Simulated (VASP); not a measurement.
# BW2 (I4/mcm) in VASP: further runs, part 2 of 3

VASP 6.6.1. Earlier steps stand in the parts before.

### Step 3. Single point, PBEsol (10.68 Å³/atom)

INCAR reads:

```
SYSTEM = BW2
ALGO = Normal
EDIFF = 1E-6
ENCUT = 500
GGA = PS
GGA_COMPAT = .FALSE.
ISIF = 2
ISMEAR = 0
LASPH = .TRUE.
LCHARG = .FALSE.
LREAL = .FALSE.
LWAVE = .FALSE.
NBANDS = 40
NELM = 120
PREC = Accurate
SIGMA = 0.15
```

KPOINTS reads:

```
k-points
0
G
  12 12 12
  0 0 0
```

POSCAR reads:

```
BW2
1.0
   -2.7244056571      2.7244056571      2.1577292804
    2.7244056571     -2.7244056571      2.1577292804
    2.7244056571      2.7244056571     -2.1577292804
B W
2 4
Direct
    0.2500000000      0.2500000000      0.0000000000
    0.7500000000      0.7500000000      0.0000000000
    0.6699250788      0.1699250788      0.8398501576
    0.1699250788      0.3300749212      0.5000000000
    0.3300749212      0.8300749212      0.1601498424
    0.8300749212      0.6699250788      0.5000000000
```

Potentials or basis: VASP PAW PBE potentials, release 64 (B, W_sv).

Command:

```console
> cat potpaw_PBE.64/B/POTCAR potpaw_PBE.64/W_sv/POTCAR > POTCAR
> mpirun -np 1 vasp_std > vasp.out
```

It took 7.1 min on 1 thread of Oxide Virtual Turin-like, shared host; peak memory 0.36 GiB.

Results (log left out):

| Quantity | Value |
| --- | --- |
| Free energy | -69.2025 eV |
| Pressure | 61.8 GPa |
| Largest force | 0.965 eV/Å |
| Band gap on the k mesh | zero (bands 31 and 32 overlap by 1.66 eV) |

Forces on the atoms (eV/Å):
```
B    0.000  0.000  0.000
B    0.000  0.000  0.000
W   -0.683 -0.683  0.000
W    0.683 -0.683  0.000
W    0.683  0.683  0.000
W   -0.683  0.683  0.000
```

Stress tensor (GPa, compression positive):
```
49.39  0.00  0.00
 0.00 49.39  0.00
 0.00  0.00 86.70
```

Levels at points of the mesh, in eV from the Fermi level:
```csv
k point,band 29,band 30,band 31,band 32,band 33,band 34
"(0.00, 0.00, 0.00)",-1.56,-0.77,0.23,0.23,0.43,1.29
"(0.50, 0.00, 0.00)",-1.64,-1.64,0.37,0.37,2.29,2.29
"(0.50, 0.50, 0.00)",-1.16,-1.10,-0.01,0.13,0.46,1.23
"(0.50, 0.50, 0.50)",-2.28,-1.78,-1.54,-0.14,0.43,0.43
```

Caveat: the stress differs along the axes, from 49 to 87 GPa; the PAW data sets were made with another functional, which shifts forces and pressure a little; spin-orbit coupling is left out, which moves the levels of the heavy elements.

### Step 4. Single point, PBEsol (10.68 Å³/atom)

INCAR reads:

```
SYSTEM = BW2
PREC = Accurate
ENCUT = 500
EDIFF = 1E-6
ISMEAR = 0
SIGMA = 0.15
LREAL = .FALSE.
LASPH = .TRUE.
NELM = 120
ALGO = Normal
ISIF = 2
LWAVE = .FALSE.
LCHARG = .FALSE.
GGA = PS
NBANDS = 40
GGA_COMPAT = .FALSE.
```

KPOINTS reads:

```
Automatic mesh
0
G
  12 12 12
  0 0 0
```

POSCAR, as its differences from that of step 3:

```diff
@@ -2,5 +2,5 @@
 1.0
-   -2.7244056571      2.7244056571      2.1577292804
-    2.7244056571     -2.7244056571      2.1577292804
-    2.7244056571      2.7244056571     -2.1577292804
+   -2.6954490795      2.6954490795      2.2043382572
+    2.6954490795     -2.6954490795      2.2043382572
+    2.6954490795      2.6954490795     -2.2043382572
 B W
```

Potentials or basis: VASP PAW PBE potentials, release 64 (B, W_sv).

Command:

```console
> cat potpaw_PBE.64/B/POTCAR potpaw_PBE.64/W_sv/POTCAR > POTCAR
> mpirun -np 1 vasp_std > vasp.out
```

OUTCAR:

```text
SYSTEM = BW2
   PREC = Accurate
   ENCUT = 500
   EDIFF = 1E-6
   ISMEAR = 0
   LREAL = .FALSE.
   LASPH = .TRUE.
   NELM = 120
   ISIF = 2
   GGA = PS

 ion  position               nearest neighbor table
   1  0.250  0.250  0.000-   6 2.28   5 2.28   3 2.28   4 2.28   5 2.28   4 2.28   6 2.28   3 2.28

   2  0.750  0.750  0.000-   5 2.28   4 2.28   3 2.28   5 2.28   6 2.28   6 2.28   3 2.28   4 2.28

   3  0.670  0.170  0.840-   1 2.28   2 2.28   1 2.28   2 2.28   5 2.52   5 2.52   5 2.59   4 2.83
                             6 2.83   6 2.83   4 2.83   6 2.87   4 2.87   4 2.87   6 2.87
[... 1248 lines left out ...]
  Total       21.0786342     21.0786342     30.4170998      0.0000000     -0.0000000      0.0000000
  in kB      527.1722673    527.1722673    760.7253567      0.0000000     -0.0000000      0.0000000
  external PRESSURE =     605.0232971 kB  Pullay stress =       0.0000000 kB

 VOLUME and BASIS-vectors are now :
 -----------------------------------------------------------------------------
  energy-cutoff  :      500.00
  volume of cell :       64.06
      direct lattice vectors                 reciprocal lattice vectors
    -2.695449079  2.695449079  2.204338257     0.000000000  0.185497847  0.226825442
     2.695449079 -2.695449079  2.204338257     0.185497847  0.000000000  0.226825442
     2.695449079  2.695449079 -2.204338257     0.185497847  0.185497847  0.000000000

 POSITION                                       TOTAL-FORCE (eV/Angst)
 -----------------------------------------------------------------------------------
      0.00000      0.00000      1.10217        -0.000000      0.000000     -0.000000
      0.00000      0.00000      3.30651        -0.000000      0.000000     -0.000000
      0.91605      3.61150      0.00000        -0.452404     -0.452404     -0.000000
      1.77940      0.91605      0.00000         0.452404     -0.452404     -0.000000
      1.77940     -0.91605      2.20434         0.452404      0.452404      0.000000
      0.91605      1.77940      2.20434        -0.452404      0.452404     -0.000000
 -----------------------------------------------------------------------------------
    total drift:                                0.000000      0.000000     -0.000000

  FREE ENERGIE OF THE ION-ELECTRON SYSTEM (eV)
  ---------------------------------------------------
  free  energy   TOTEN  =       -69.4635006619 eV

  energy  without entropy=      -69.4280698674  energy(sigma->0) =      -69.44578526
```

stdout:

```text
POSCAR found type information on POSCAR B W
 POSCAR found :  2 types and       6 ions
 scaLAPACK will be used
 -----------------------------------------------------------------------------
|                                                                             |
|                                                                             |
|     You enforced a specific xc type in the INCAR file but a different       |
|     I HOPE YOU KNOW WHAT YOU ARE DOING!                                     |
|                                                                             |
 -----------------------------------------------------------------------------

 LDA part: xc-table for (Slater+PW92), standard interpolation
 POSCAR, INCAR and KPOINTS ok, starting setup
 FFT: planning ... GRIDC
 FFT: planning ... GRID_SOFT
 FFT: planning ... GRID
 WAVECAR not read
 entering main loop
```

Wall time 6.2 min (1 thread of Oxide Virtual Turin-like, shared host); peak memory 0.36 GiB.

What came out:

```yaml
Free_energy: -69.4635 eV
Pressure: 60.5 GPa
Largest_force: 0.640 eV/Å
Band_gap_on_the_k_mesh: zero (bands 31 and 32 overlap by 1.55 eV)
```

Forces in eV/Å, atoms in the order of the input:
```
B    0.000  0.000  0.000
B    0.000  0.000  0.000
W   -0.452 -0.452  0.000
W    0.452 -0.452  0.000
W    0.452  0.452  0.000
W   -0.452  0.452  0.000
```

Levels at points of the mesh, in eV from the Fermi level:
| k point | band 28 | band 29 | band 30 | band 31 | band 32 | band 33 | band 34 | band 35 |
| --- | --- | --- | --- | --- | --- | --- | --- | --- |
| (0.00, 0.00, 0.00) | -3.10 | -1.52 | -1.22 | 0.27 | 0.50 | 0.50 | 1.43 | 2.83 |
| (0.50, 0.00, 0.00) | -3.48 | -1.66 | -1.66 | 0.33 | 0.33 | 2.32 | 2.32 | 2.75 |
| (0.50, 0.50, 0.00) | -2.55 | -1.35 | -0.88 | -0.30 | 0.22 | 0.47 | 1.04 | 3.69 |
| (0.50, 0.50, 0.50) | -2.52 | -2.17 | -1.96 | -1.49 | -0.02 | 0.22 | 0.22 | 2.54 |

Caveat: the stress differs along the axes, from 53 to 76 GPa; the PAW data sets were made with another functional, which shifts forces and pressure a little; spin-orbit coupling is left out, which moves the levels of the heavy elements.

(Part 2 of 3 ends here.)
